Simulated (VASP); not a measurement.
# Sr2H3I (P1) in VASP: a series of runs, part 2 of 2

VASP 6.6.1. The steps go on from the part before.

## 3. Single point, PBEsol

Contents of INCAR:

```
  ALGO = Normal
  EDIFF = 1E-6
  ENCUT = 400
  GGA = PS
  GGA_COMPAT = False
  ISIF = 2
  ISMEAR = -1
  ISYM = -1
  LASPH = True
  LCHARG = True
  LELF = True
  LREAL = Auto
  LVHAR = True
  LWAVE = False
  NBANDS = 60
  NELM = 120
  PREC = Accurate
  SIGMA = 0.2241
```

Contents of KPOINTS:

```
explicit points
4
Reciprocal
  0.25000000   0.25000000   0.25000000 2
  0.25000000   0.25000000   0.75000000 2
  0.25000000   0.75000000   0.25000000 2
  0.25000000   0.75000000   0.75000000 2
```

Contents of POSCAR:

```
Sr2H3I
1.0
    6.5461550000     -3.7794240000      0.0000000000
    0.0000000000      7.5588480000      0.0000000000
    0.0000000000      0.0000000000      7.9025330000
Sr H I
6 9 3
Direct
    0.3410139234      0.3284990261      0.6719511326
    0.0037881779      0.6764360298      0.6917365609
    0.6557249255      1.0004531803      0.6635196588
    0.0094660148      0.3352194783      0.3273270735
    0.6610113876      0.6693148615      0.3281969212
    0.3371846527      1.0037515993      0.3249344229
    0.1201844442      0.1400139244      0.4221836214
    0.6994629672      0.3476642374      0.5997471950
    0.3389649344      0.6115814484      0.5672014277
    0.3546738505      0.3812058217      0.3139630040
    0.0315783846      0.6914977129      0.2741047712
    0.6668039483      0.9588179105      0.3465134533
    0.0711943118      0.4003864730      0.7267640641
    0.7037444118      0.7349034562      0.5887212366
    0.3227476282      0.9362823716      0.5978309739
    0.0002739012      0.0008389094      0.0041389261
    0.6697643120      0.3336585569      0.0112080519
    0.3302728090      0.6643985937     -0.0106760706
```

Potentials or basis: VASP PAW PBE potentials, release 64 (Sr_sv, H, I).

On the command line:

```sh
$ cat potpaw_PBE.64/Sr_sv/POTCAR potpaw_PBE.64/H/POTCAR potpaw_PBE.64/I/POTCAR > POTCAR
$ mpirun -np 1 vasp_std > vasp.out
```

OUTCAR:

```text
EDIFF = 1E-6
   ENCUT = 400
   GGA = PS
   ISIF = 2
   ISMEAR = -1
   ISYM = -1
   LASPH = True
   LREAL = Auto
   NELM = 120
   PREC = Accurate

 ion  position               nearest neighbor table
   1  0.341  0.328  0.672-   9 2.30  13 2.40   7 2.52   8 2.70  10 2.85  15 2.96  14 2.99  18 3.60
                            17 3.64  16 3.64   6 3.67   5 3.69   4 3.72   3 4.21   2 4.27   2 4.34
   2  0.004  0.676  0.692-  15 2.34  13 2.40   8 2.51  14 2.65   9 2.98  18 3.44  16 3.49  17 3.59
                             6 3.83   5 3.85   4 3.88   1 4.27   3 4.27   1 4.34   3 4.41   3 4.43
   3  0.656  0.000  0.664-  14 2.29  15 2.37   8 2.53  12 2.53   9 2.81  18 3.59   6 3.61   5 3.66
                            17 3.69   4 3.72  16 3.74   1 4.21   2 4.27   1 4.40   2 4.41   2 4.43
   4  0.009  0.335  0.327-   7 2.16  10 2.46  11 2.65  12 2.73   9 2.99  16 3.57  17 3.58  18 3.63
                             1 3.72   3 3.72   2 3.88   5 4.27   6 4.32   5 4.36   6 4.38   6 4.40
   5  0.661  0.669  0.328-  14 2.10  12 2.17  10 2.25  11 2.75   9 2.94  17 3.59  16 3.60  18 3.65
                             3 3.66   1 3.69   2 3.85   4 4.27   6 4.31   6 4.36   4 4.36   6 4.43
   6  0.337  0.004  0.325-  15 2.21  11 2.37   7 2.46  12 2.68  10 2.79  17 3.52  16 3.59   3 3.61
                             1 3.67  18 3.67   2 3.83   5 4.31   4 4.32   5 4.36   4 4.38   4 4.40
[... 165 lines left out ...]
      6     -32.3821      2.00000
[... 229 lines left out ...]
     56       5.7874      0.00001
     57       5.9575      0.00000
 [bands above 57 left out]

------------------------ aborting loop because EDIFF is reached ----------------------------------------

  FORCE on cell =-STRESS in cart. coord.  units (eV):
  Direction    XX          YY          ZZ          XY          YZ          ZX
  --------------------------------------------------------------------------------------
  -------------------------------------------------------------------------------------
  Total       -5.1436321     -3.8909756     -3.7538513      1.2985816     -1.1978241     -0.5508315
  in kB      -21.0752273    -15.9426635    -15.3808180      5.3207349     -4.9078968     -2.2569457
  external PRESSURE =     -17.4662362 kB  Pullay stress =       0.0000000 kB

 VOLUME and BASIS-vectors are now :
 -----------------------------------------------------------------------------
  energy-cutoff  :      400.00
  volume of cell :      391.03
      direct lattice vectors                 reciprocal lattice vectors
     6.546155000 -3.779424000  0.000000000     0.152761430  0.000000000  0.000000000
     0.000000000  7.558848000  0.000000000     0.076380715  0.132295292  0.000000000
     0.000000000  0.000000000  7.902533000     0.000000000  0.000000000  0.126541705

 POSITION                                       TOTAL-FORCE (eV/Angst)
 -----------------------------------------------------------------------------------
      2.23233      1.19424      5.31012        -0.026511      0.313801      0.442760
      0.02480      5.09876      5.46647        -0.016775     -0.566407      0.535214
      4.29248     -2.47484      5.24349         0.050825     -0.088694      1.113496
      0.06197      2.49810      2.58671         0.340223      0.575319     -0.779751
      4.32708      2.56101      2.59359         0.267696     -0.643594     -1.793271
      2.20726     -1.24601      2.56780        -0.063631      0.393382     -1.650033
[... 10 lines left out ...]
      4.38438     -0.00925      0.08857        -0.038075     -0.069623      0.017557
      2.16202      3.77385      7.81816         0.299770      0.133565      0.181982
 -----------------------------------------------------------------------------------
    total drift:                                0.000119      0.001002     -0.003084

  FREE ENERGIE OF THE ION-ELECTRON SYSTEM (eV)
  ---------------------------------------------------
  free  energy   TOTEN  =       -58.3035122231 eV

  energy  without entropy=      -58.2728966099  energy(sigma->0) =      -58.28820442
```

OSZICAR:

```text
N       E                     dE             d eps       ncg     rms          rms(c)
DAV:   1     0.482724598816E+03    0.48272E+03   -0.35020E+04   496   0.106E+03
DAV:   2    -0.157092920334E+02   -0.49843E+03   -0.48563E+03   592   0.263E+02
DAV:   3    -0.601145005173E+02   -0.44405E+02   -0.44183E+02   640   0.632E+01
DAV:   4    -0.629418981686E+02   -0.28274E+01   -0.28193E+01   792   0.157E+01
DAV:   5    -0.630737535114E+02   -0.13186E+00   -0.13184E+00   656   0.254E+00    0.426E+01
DAV:   6    -0.592691844572E+02    0.38046E+01   -0.36336E+00   560   0.632E+00    0.251E+01
DAV:   7    -0.582621194577E+02    0.10071E+01   -0.75134E+00   568   0.874E+00    0.510E+00
DAV:   8    -0.583102978257E+02   -0.48178E-01   -0.17219E+00   632   0.353E+00    0.362E+00
DAV:   9    -0.583096602699E+02    0.63756E-03   -0.11614E-01   688   0.877E-01    0.202E+00
DAV:  10    -0.583047829427E+02    0.48773E-02   -0.75205E-02   616   0.770E-01    0.532E-01
DAV:  11    -0.583036092817E+02    0.11737E-02   -0.11267E-02   544   0.329E-01    0.436E-01
DAV:  12    -0.583034455129E+02    0.16377E-03   -0.28395E-03   680   0.125E-01    0.189E-01
DAV:  13    -0.583035453145E+02   -0.99802E-04   -0.42386E-04   608   0.644E-02    0.839E-02
DAV:  14    -0.583035128863E+02    0.32428E-04   -0.21389E-04   688   0.418E-02    0.549E-02
DAV:  15    -0.583035125567E+02    0.32960E-06   -0.60899E-05   576   0.242E-02    0.301E-02
DAV:  16    -0.583035122231E+02    0.33361E-06   -0.57793E-06   560   0.664E-03
   1 F= -.58303512E+02 E0= -.58288204E+02  d E =-.306156E-01
```

stdout:

```text
POSCAR found type information on POSCAR SrH I
 POSCAR found :  3 types and      18 ions
 scaLAPACK will be used
 -----------------------------------------------------------------------------
|                                                                             |
|                                                                             |
|     You enforced a specific xc type in the INCAR file but a different       |
|     I HOPE YOU KNOW WHAT YOU ARE DOING!                                     |
|                                                                             |
 -----------------------------------------------------------------------------

 LDA part: xc-table for (Slater+PW92), standard interpolation
 POSCAR, INCAR and KPOINTS ok, starting setup
 FFT: planning ... GRIDC
 FFT: planning ... GRID_SOFT
 FFT: planning ... GRID
 WAVECAR not read
 entering main loop
```

Run time: 2.4 min. Hardware: 1 thread of AMD EPYC 7R13 (Zen 3), shared host; peak memory 0.33 GiB.

What came out:

- Free energy: -58.3035 eV
- Pressure: -1.7 GPa
- Largest force: 1.924 eV/Å
- Band gap on the k mesh: 2.39 eV (least direct gap 2.40 eV)

Forces on the atoms (eV/Å):
```
Sr  -0.027  0.314  0.443
Sr  -0.017 -0.566  0.535
Sr   0.051 -0.089  1.113
Sr   0.340  0.575 -0.780
Sr   0.268 -0.644 -1.793
Sr  -0.064  0.393 -1.650
H   -0.345 -0.992  0.980
H   -0.176  0.021 -0.736
H    0.173  0.520 -0.672
H    0.036 -0.387  0.290
H   -0.353 -0.168  0.988
H    0.026  1.266  0.450
H   -0.828 -0.434 -0.699
H    0.516 -0.466  1.091
H    0.095  0.551  0.515
I    0.043  0.042 -0.274
I   -0.038 -0.070  0.018
I    0.300  0.134  0.182
```

Stress tensor (GPa, compression positive):
```
-2.11  0.53 -0.23
 0.53 -1.59 -0.49
-0.23 -0.49 -1.54
```

Caveat: the atoms stand as in a frame of molecular dynamics; the PAW data sets were made with another functional, which shifts forces and pressure a little; spin-orbit coupling is left out, which moves the levels of the heavy elements; a shifted mesh leaves out Γ, where band edges can lie.

## 4. Single point, PBEsol

Contents of INCAR:

```
SYSTEM = Sr2H3I
  PREC = Accurate
  ENCUT = 400
  EDIFF = 1E-6
  ISMEAR = -1
  SIGMA = 0.2241
  LREAL = Auto
  LASPH = .True.
  NELM = 120
  ALGO = Normal
  ISIF = 2
  LWAVE = .False.
  LCHARG = .False.
  GGA = PS
  NBANDS = 60
  GGA_COMPAT = .False.
  ISYM = -1
```

KPOINTS is that of step 3.

Contents of POSCAR:

```
Sr2H3I
1.0
    6.5614440000     -3.7882520000      0.0000000000
    0.0000000000      7.5765030000      0.0000000000
    0.0000000000      0.0000000000      7.9209900000
Sr H I
6 9 3
Direct
    0.3363128604      0.3306237543      0.6743455048
    0.0035297108      0.6728789567      0.6840220730
    0.6612526145      0.9997660582      0.6725006596
    0.0056649116      0.3343074123      0.3240079839
    0.6634061039      0.6684786504      0.3242425505
    0.3332360986      0.9996164876      0.3238914580
    0.0897428981      0.0977731696      0.4258922180
    0.6522783704      0.3353986452      0.5618223227
    0.3222984148      0.6268590687      0.5348855383
    0.3402255662      0.3438207814      0.3259241585
    0.0444342739      0.6849779149      0.2775533109
    0.6493168272      0.9715979482      0.3440965081
    0.0854377482      0.3951050663      0.6864895676
    0.6707017541      0.7056307192      0.6125610561
    0.3198847693      0.9617962425      0.6154207997
   -0.0001510338      0.0001789540      0.0006688558
    0.6682336998      0.3324158454      0.0053683946
    0.3313407841      0.6643524576     -0.0058447240
```

On the command line:

```sh
$ cat potpaw_PBE.64/Sr_sv/POTCAR potpaw_PBE.64/H/POTCAR potpaw_PBE.64/I/POTCAR > POTCAR
$ mpirun -np 1 vasp_std > vasp.out
```

Run time: 2.1 min. Hardware: 1 thread of AMD EPYC 7R13 (Zen 3), shared host; peak memory 0.32 GiB.

Results (log left out):

```
Free energy            : -59.4125 eV
Pressure               : -3.0 GPa
Largest force          : 1.513 eV/Å
Band gap on the k mesh : 2.41 eV (least direct gap 2.45 eV)
```

Forces on the atoms (eV/Å):
```
Sr   0.414  0.003  0.017
Sr   0.019 -0.548  0.361
Sr  -0.240  0.261  0.509
Sr   0.482  0.101 -0.444
Sr  -0.104 -0.218 -0.860
Sr   0.150  0.347 -0.887
H   -0.579 -0.495  0.761
H    0.404 -0.131 -0.402
H    0.186  0.281 -0.404
H    0.379  0.047  0.209
H   -0.659 -0.065  0.884
H    0.263  0.450  0.455
H   -1.451  0.081 -0.421
H    0.426 -0.468  0.297
H    0.125  0.331  0.287
I   -0.011  0.019 -0.262
I    0.003 -0.029 -0.070
I    0.194  0.034 -0.031
```

Stress tensor (GPa, compression positive):
```
-2.94  0.09 -0.45
 0.09 -2.90 -0.27
-0.45 -0.27 -3.09
```

Levels at points of the mesh, in eV from the valence-band top:
```tsv
k point	band 41	band 42	band 43	band 44	band 45	band 46	band 47	band 48	band 49	band 50
(0.25, 0.25, 0.25)	-1.85	-1.78	-1.51	-1.21	-0.55	2.50	2.58	2.84	3.05	3.28
```

Caveat: the atoms stand as in a frame of molecular dynamics; the PAW data sets were made with another functional, which shifts forces and pressure a little; spin-orbit coupling is left out, which moves the levels of the heavy elements; a shifted mesh leaves out Γ, where band edges can lie.

## 5. The runs side by side

| cell | gap on the mesh (eV) | pressure (GPa) | largest force (eV/Å) |
| --- | --- | --- | --- |
| a = 7.536, b = 7.536, c = 7.879 Å, angles 90.0, 90.0, 120.0°, 18 atoms, atomic positions A | 2.49 | -1.7 | 1.72 |
| a = 7.559, b = 7.559, c = 7.903 Å, angles 90.0, 90.0, 120.0°, 18 atoms, atomic positions B | 2.39 | -1.7 | 1.92 |
| a = 7.577, b = 7.577, c = 7.921 Å, angles 90.0, 90.0, 120.0°, 18 atoms, atomic positions C | 2.41 | -3.0 | 1.51 |

Alike in all rows: task single point; level PBEsol; potentials or basis VASP PAW PBE potentials, release 64 (Sr_sv, H, I); no spin polarisation; k mesh 2 × 2 × 2, shifted; cutoff (eV) 400; smearing fermi-dirac 0.2241 eV.

Caveats: the atoms stand as in a frame of molecular dynamics; the PAW data sets were made with another functional, which shifts forces and pressure a little; spin-orbit coupling is left out, which moves the levels of the heavy elements; a shifted mesh leaves out Γ, where band edges can lie.

Absolute energies hang on the potentials; compare differences alone.
